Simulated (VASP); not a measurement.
# SiC (P6_3mc) in VASP: notebook

SiC is run at these levels: PBEsol, r2SCAN; tasks: single point.

Program: VASP 6.6.1. These are calculated values, not measurements. Logs are shortened: lines on timing, memory, paths and dates and some standing lists are left out, and cuts for length are marked.

### 1 The cell of the first run

Symmetry: P6_3mc, No. 186, hexagonal system. Conventional cell: a = 3.076 Å, b = 3.076 Å, c = 5.048 Å, α = 90.00°, β = 90.00°, γ = 120.00°. Within 2.5 Å of Si (site symmetry 3m) lie 4 C at 1.88 to 1.90 Å. C (site symmetry 3m) has 4 Si at 1.88 to 1.90 Å within 2.5 Å.

### 2 Single point, PBEsol

Input file INCAR:

```
SYSTEM = SiC
ALGO     = Normal         ! electronic algorithm
EDIFF    = 1E-6           ! SCF threshold, eV
ENCUT    = 520            ! plane-wave cutoff, eV
GGA      = PS             ! functional
ISIF     = 2              ! what is computed and relaxed
ISMEAR   = 0              ! smearing method
LASPH    = .TRUE.         ! aspherical terms in the spheres
LCHARG   = .FALSE.        ! write CHGCAR
LREAL    = .FALSE.        ! projectors in reciprocal space
LUSENCCL = .FALSE.      
LWAVE    = .FALSE.        ! write WAVECAR
NBANDS   = 16             ! bands
NELM     = 60             ! most SCF steps
PREC     = Accurate       ! precision mode
SIGMA    = 0.01           ! smearing width, eV
```

Input file KPOINTS:

```
k-points
0
G
  6 6 4
  0 0 0
```

Input file POSCAR:

```
SiC
1.0
    3.0760000000      0.0000000000      0.0000000000
   -1.5380000000      2.6638941420      0.0000000000
    0.0000000000      0.0000000000      5.0480000000
Si C
2 2
Direct
    0.3333333333      0.6666666667      0.0045912841
    0.6666666667      0.3333333333      0.5045912841
    0.3333333333      0.6666666667      0.3804087159
    0.6666666667      0.3333333333      0.8804087159
```

Potentials or basis: VASP PAW PBE potentials, release 64 (Si, C).

The run is started by

```
$ cat potpaw_PBE.64/Si/POTCAR potpaw_PBE.64/C/POTCAR > POTCAR
$ mpirun -np 1 vasp_std > vasp.out
```

OUTCAR:

```text
SYSTEM = SiC
   EDIFF = 1E-6
   ENCUT = 520
   GGA = PS
   ISIF = 2
   ISMEAR = 0
   LASPH = .TRUE.
   LREAL = .FALSE.
   NELM = 60
   PREC = Accurate

 ion  position               nearest neighbor table
   1  0.333  0.667  0.005-   4 1.88   4 1.88   4 1.88   3 1.90   2 3.09   2 3.09   2 3.09   2 3.09
                             2 3.09   2 3.09
   2  0.667  0.333  0.505-   3 1.88   3 1.88   3 1.88   4 1.90   1 3.09   1 3.09   1 3.09   1 3.09
                             1 3.09   1 3.09
   3  0.333  0.667  0.380-   2 1.88   2 1.88   2 1.88   1 1.90
   4  0.667  0.333  0.880-   1 1.88   1 1.88   1 1.88   2 1.90

  LATTYP: Found a hexagonal cell.
 ALAT       =     3.0760000000
 C/A-ratio  =     1.6410923277

  Lattice vectors:

 A1 = (   3.0760000000,   0.0000000000,   0.0000000000)
 A2 = (  -1.5380000000,   2.6638941420,   0.0000000000)
 A3 = (   0.0000000000,   0.0000000000,   5.0480000000)

Analysis of symmetry for initial positions (statically):
=====================================================================
 Subroutine PRICEL returns:
 Original cell was already a primitive cell.

 Routine SETGRP: Setting up the symmetry group for a
 hexagonal supercell.

 Subroutine GETGRP returns: Found 12 space group operations
 (whereof  6 operations were pure point group operations)
 out of a pool of 24 trial point group operations.

The static configuration has the point symmetry C_3v.
 The point group associated with its full space group is C_6v.

Analysis of symmetry for dynamics (positions and initial velocities):
=====================================================================
 Subroutine PRICEL returns:
 Original cell was already a primitive cell.

 Routine SETGRP: Setting up the symmetry group for a
 hexagonal supercell.

 Subroutine GETGRP returns: Found 12 space group operations
 (whereof  6 operations were pure point group operations)
 out of a pool of 24 trial point group operations.

The dynamic configuration has the point symmetry C_3v.
 The point group associated with its full space group is C_6v.

 Subroutine INISYM returns: Found 12 space group operations
 (whereof  6 operations are pure point group operations),
 and found     1 'primitive' translations

----------------------------------------------------------------------------------------

                                     Primitive cell

  volume of cell :      41.3640

  direct lattice vectors                    reciprocal lattice vectors
     3.076000000  0.000000000  0.000000000     0.325097529  0.187695146 -0.000000000
    -1.538000000  2.663894142  0.000000000     0.000000000  0.375390292  0.000000000
     0.000000000  0.000000000  5.048000000     0.000000000 -0.000000000  0.198098257

  length of vectors
     3.076000000  3.076000000  5.048000000     0.375390292  0.375390292  0.198098257

  position of ions in fractional coordinates (direct lattice)
     0.333333333  0.666666667  0.004591284
     0.666666667  0.333333333  0.504591284
     0.333333333  0.666666667  0.380408716
     0.666666667  0.333333333  0.880408716

  ion indices of the primitive-cell ions
   primitive index   ion index
                 1           1
                 2           2
                 3           3
                 4           4

----------------------------------------------------------------------------------------

 KPOINTS: k-points

Automatic generation of k-mesh.
 Grid dimensions read from file:
 generate k-points for:    6    6    4

 Generating k-lattice:

  Cartesian coordinates                     Fractional coordinates (reciprocal lattice)
     0.054182922  0.031282524 -0.000000000     0.166666667  0.000000000  0.000000000
     0.000000000  0.062565049  0.000000000     0.000000000  0.166666667  0.000000000
     0.000000000 -0.000000000  0.049524564     0.000000000  0.000000000  0.250000000

  Length of vectors
     0.062565049  0.062565049  0.049524564

  Shift w.r.t. Gamma in fractional coordinates (k-lattice)
     0.000000000  0.000000000  0.000000000

 Subroutine IBZKPT returns following result:
 ===========================================

 Found     21 irreducible k-points:

 Following reciprocal coordinates:
            Coordinates               Weight
  0.000000  0.000000  0.000000      1.000000
  0.166667  0.000000  0.000000      6.000000
  0.333333  0.000000  0.000000      6.000000
  0.500000  0.000000  0.000000      3.000000
  0.166667  0.166667  0.000000      6.000000
  0.333333  0.166667  0.000000     12.000000
[... 13 lines left out ...]
  0.333333  0.166667  0.500000     12.000000
  0.333333  0.333333  0.500000      2.000000
   k-points           NKPTS =     21   k-points in BZ     NKDIM =     21   number of bands    NBANDS=     16
   number of dos      NEDOS =    301   number of ions     NIONS =      4
   total plane-waves  NPLWV =  23040
   dimension x,y,z NGX =    24 NGY =   24 NGZ =   40
   dimension x,y,z NGXF=    48 NGYF=   48 NGZF=   80
   ions per type =               2   2
   NGX,Y,Z   is equivalent  to a cutoff of  12.97, 12.97, 13.17 a.u.
   NGXF,Y,Z  is equivalent  to a cutoff of  25.94, 25.94, 26.35 a.u.
 SYSTEM =  SiC
   PREC   = accura    normal or accurate (medium, high low for compatibility)
   ISTART =      0    job   : 0-new  1-cont  2-samecut
   ICHARG =      2    charge: 1-file 2-atom 10-const
   ISPIN  =      1    spin polarized calculation?
   LNONCOLLINEAR =      F non collinear calculations
   LSORBIT =      F    spin-orbit coupling
   LASPH  =      T    aspherical Exc in radial PAW
   ENCUT  =  520.0 eV  38.22 Ry    6.18 a.u.   5.72  5.72  9.39*2*pi/ulx,y,z
   NELM   =     60;   NELMIN=  2; NELMDL= -5     # of ELM steps
   EDIFF  = 0.1E-05   stopping-criterion for ELM
   LREAL  =      F    real-space projection
   EDIFFG = 0.1E-04   stopping-criterion for IOM
   NSW    =      0    number of steps for IOM
   IBRION =     -1    ionic relax: 0-MD 1-quasi-New 2-CG
   NFREE  =      0    steps in history (QN), initial steepest desc. (CG)
   ISIF   =      2    stress and relaxation
   ISYM   =      2    0-nonsym 1-usesym 2-fastsym
   POTIM  = 0.5000    time-step for ionic-motion
   TEBEG  =    0.0;   TEEND  =   0.0 temperature during run
   PSTRESS=    0.0 pullay stress
   NELECT =      16.0000    total number of electrons
   NUPDOWN=      -1.0000    fix difference up-down
   EMIN   =  10.00;   EMAX   =-10.00  energy-range for DOS
   EFERMI =   0.00;   METHOD = LEGACY
   ISMEAR =     0;   SIGMA  =   0.01  broadening in eV -4-tet -1-fermi 0-gaus
   EFERMI_NEDOS =   21; number of points for ismear=-14 and -15
   IALGO  =     38    algorithm
   IMIX   =      4    mixing-type and parameters
     AMIX     =   0.40;   BMIX     =  1.00
     AMIX_MAG =   1.60;   BMIX_MAG =  1.00
  volume/ion in A,a.u.               =      10.34        69.78
  Fermi-wavevector in a.u.,A,eV,Ry     =   1.192817  2.254098 19.358549  1.422813
  Thomas-Fermi vector in A             =   2.328847
   LORBIT       =      0    0 simple, 1 ext, 2 COOP (PROOUT), +10 PAW based schemes
   GGA     = PS    functional components
   LHFCALC =     F    Hartree Fock is set to
   AEXX    =    0.0000 exact exchange contribution
   IVDW    =     0    specifies the selected vdW correction
   LEPSILON=     F    determine dielectric tensor
   LRPA    =     F    only Hartree local field effects (RPA)
 non-spin polarized calculation
 Gauss-broadening in eV      SIGMA  =   0.01
  energy-cutoff  :      520.00
  volume of cell :       41.36
 maximum number of plane-waves:      1132
 NGX is ok and might be reduce to    24
   NGX = 11   NGY = 11   NGZ = 19

 number of electron      15.9999999 magnetization

 Free energy of the ion-electron system (eV)
  ---------------------------------------------------
  ext. energy  EPLUGINS =         0.00000000
  ---------------------------------------------------
  free energy    TOTEN  =       -31.81106660 eV

  energy without entropy =      -31.81106660  energy(sigma->0) =      -31.81106660

 E-fermi :   8.2714     XC(G=0): -11.4985

 val. band max:        8.2129572687   @ k =   0.0000   0.0000   0.0000
 cond. band min:      10.3228040955   @ k =   0.3333   0.3333   0.0000
 fundamental gap:      2.1098468268
 Fermi energy:         8.2714330201

 k-point     1 :       0.0000    0.0000    0.0000
  band No.  band energies     occupation
      1      -7.3792      2.00000
      2      -3.7742      2.00000
      3      -0.5527      2.00000
      4       6.8901      2.00000
      5       6.8901      2.00000
      6       8.0995      2.00000
[... 8 lines left out ...]
     15      17.1027      0.00000
     16      19.4304      0.00000

 k-point     2 :       0.1667    0.0000    0.0000
  band No.  band energies     occupation
      1      -6.8981      2.00000
      2      -3.3688      2.00000
      3      -0.1125      2.00000
      4       4.6962      2.00000
      5       6.1931      2.00000
      6       6.6330      2.00000
[... 8 lines left out ...]
     15      17.6718      0.00000
     16      18.0454      0.00000

 k-point     3 :       0.3333    0.0000    0.0000
  band No.  band energies     occupation
      1      -5.5206      2.00000
      2      -2.4019      2.00000
      3       0.7407      2.00000
      4       1.9241      2.00000
      5       3.8331      2.00000
      6       5.2396      2.00000
[... 8 lines left out ...]
     15      19.0465      0.00000
     16      20.1990      0.00000

 k-point     4 :       0.5000    0.0000    0.0000
  band No.  band energies     occupation
      1      -4.0252      2.00000
      2      -2.5626      2.00000
      3       0.4224      2.00000
      4       1.8975      2.00000
      5       2.7347      2.00000
      6       4.8674      2.00000
[... 8 lines left out ...]
     15      18.4595      0.00000
     16      20.5959      0.00000
[... 267 lines left out ...]
 k-point    19 :       0.1667    0.1667    0.5000
  band No.  band energies     occupation
      1      -4.8153      2.00000
      2      -4.8153      2.00000
      3       2.8376      2.00000
      4       2.8376      2.00000
      5       5.1670      2.00000
      6       5.1670      2.00000
[... 8 lines left out ...]
     15      18.3998      0.00000
     16      18.3998      0.00000

 k-point    20 :       0.3333    0.1667    0.5000
  band No.  band energies     occupation
      1      -3.3203      2.00000
      2      -3.3203      2.00000
      3       0.6812      2.00000
      4       0.6812      2.00000
      5       4.0700      2.00000
      6       4.0700      2.00000
[... 8 lines left out ...]
     15      19.8374      0.00000
     16      19.8374      0.00000

 k-point    21 :       0.3333    0.3333    0.5000
  band No.  band energies     occupation
      1      -2.5330      2.00000
      2      -2.5330      2.00000
      3       0.4266      2.00000
      4       0.4266      2.00000
      5       2.5003      2.00000
      6       2.5003      2.00000
[... 8 lines left out ...]
     15      19.7406      0.00000
     16      19.7406      0.00000

------------------------ aborting loop because EDIFF is reached ----------------------------------------

  FORCE on cell =-STRESS in cart. coord.  units (eV):
  Direction    XX          YY          ZZ          XY          YZ          ZX
  --------------------------------------------------------------------------------------
  -------------------------------------------------------------------------------------
  Total        0.1021634      0.1021634      0.0539206     -0.0000000      0.0000000      0.0000000
  in kB        3.9571568      3.9571568      2.0885411     -0.0000000      0.0000000      0.0000000
  external PRESSURE =       3.3342849 kB  Pullay stress =       0.0000000 kB

 VOLUME and BASIS-vectors are now :
 -----------------------------------------------------------------------------
  energy-cutoff  :      520.00
  volume of cell :       41.36
      direct lattice vectors                 reciprocal lattice vectors
     3.076000000  0.000000000  0.000000000     0.325097529  0.187695146 -0.000000000
    -1.538000000  2.663894142  0.000000000     0.000000000  0.375390292  0.000000000
     0.000000000  0.000000000  5.048000000     0.000000000 -0.000000000  0.198098257

 POSITION                                       TOTAL-FORCE (eV/Angst)
 -----------------------------------------------------------------------------------
     -0.00000      1.77593      0.02318        -0.000000     -0.000000     -0.006650
      1.53800      0.88796      2.54718         0.000000      0.000000     -0.006650
     -0.00000      1.77593      1.92030        -0.000000      0.000000      0.006650
      1.53800      0.88796      4.44430         0.000000     -0.000000      0.006650
 -----------------------------------------------------------------------------------
    total drift:                               -0.000000     -0.000000     -0.000137

  FREE ENERGIE OF THE ION-ELECTRON SYSTEM (eV)
  ---------------------------------------------------
  free  energy   TOTEN  =       -31.8110665970 eV

  energy  without entropy=      -31.8110665970  energy(sigma->0) =      -31.81106660
```

Run time: 9.8 s. Hardware: 1 × NVIDIA H100 80GB with 1 thread of Intel Xeon Platinum 8481C at 2.70GHz (Sapphire Rapids), shared host; peak memory 1.2 GiB.

Results:

- Free energy: -31.8111 eV
- Pressure: 0.3 GPa
- Largest force: 0.007 eV/Å
- Band gap on the k mesh: 2.11 eV (least direct gap 3.85 eV)

Forces in eV/Å, atoms in the order of the input:
```
Si   0.000  0.000 -0.007
Si   0.000  0.000 -0.007
C    0.000  0.000  0.007
C    0.000  0.000  0.007
```

Caveat: the PAW data sets were made with another functional, which shifts forces and pressure a little.

### 3 Single point, r2SCAN

POSCAR is that of step 2.

Input file INCAR.step1:

```
SYSTEM = SiC
PREC = Accurate ; ENCUT = 520
ISMEAR = 0 ; SIGMA = 0.01
LREAL = .False. ; LASPH = .True.
NELM = 100 ; NBANDS = 16
GGA = PE ; ALGO = Normal
EDIFF = 1E-4 ; LWAVE = .True.
LCHARG = .False. ; LUSENCCL = .False.
```

Input file INCAR.step2:

```
SYSTEM = SiC
PREC = Accurate ; ENCUT = 520
EDIFF = 1E-6 ; ISMEAR = 0
SIGMA = 0.01 ; LREAL = .False.
LASPH = .True. ; NELM = 100
ALGO = Normal ; ISIF = 2
LWAVE = .False. ; LCHARG = .False.
METAGGA = R2SCAN ; LMIXTAU = .True.
NBANDS = 16 ; ISTART = 1
LUSENCCL = .False.
```

Input file KPOINTS:

```
regular mesh
0
Gamma
  6 6 4
  0 0 0
```

Potentials or basis: VASP PAW PBE potentials, release 64 (Si, C).

The run is started by

```
$ cat potpaw_PBE.64/Si/POTCAR potpaw_PBE.64/C/POTCAR > POTCAR
$ cp INCAR.step1 INCAR
$ mpirun -np 1 vasp_std > vasp.out
$ cp INCAR.step2 INCAR
$ mpirun -np 1 vasp_std > vasp.out
```

It took 23 s on 1 × NVIDIA H100 80GB with 1 thread of Intel Xeon Platinum 8481C at 2.70GHz (Sapphire Rapids), shared host; peak memory 1.1 GiB.

The run converged. Its results:

```yaml
Free_energy: -38.6285 eV
Pressure: -0.3 GPa
Largest_force: 0.008 eV/Å
Band_gap_on_the_k_mesh: 2.66 eV (least direct gap 4.48 eV)
```

Forces on the atoms (eV/Å):
```
Si   0.000  0.000 -0.008
Si   0.000  0.000 -0.008
C    0.000  0.000  0.008
C    0.000  0.000  0.008
```

Levels at points of the mesh, in eV from the valence-band top:
```
           k point  band 4  band 5  band 6  band 7  band 8  band 9  band 10  band 11  band 12  band 13
(0.00, 0.00, 0.00)   -1.39   -1.39   -0.11    0.00    0.00    5.37     6.77     7.18     7.18     8.33
(0.50, 0.00, 0.00)   -6.54   -5.62   -3.48   -3.36   -1.26    3.22     4.67     7.46     7.64    10.76
(0.00, 0.00, 0.50)   -4.62   -0.75   -0.75   -0.75   -0.75    6.49     6.49     7.89     7.89     7.89
(0.50, 0.00, 0.50)   -8.54   -2.56   -2.56   -2.44   -2.44    3.72     3.72     5.79     5.79    11.10
```

Caveat: the PAW data sets were made with another functional, which shifts forces and pressure a little. A k mesh can miss the band edges.
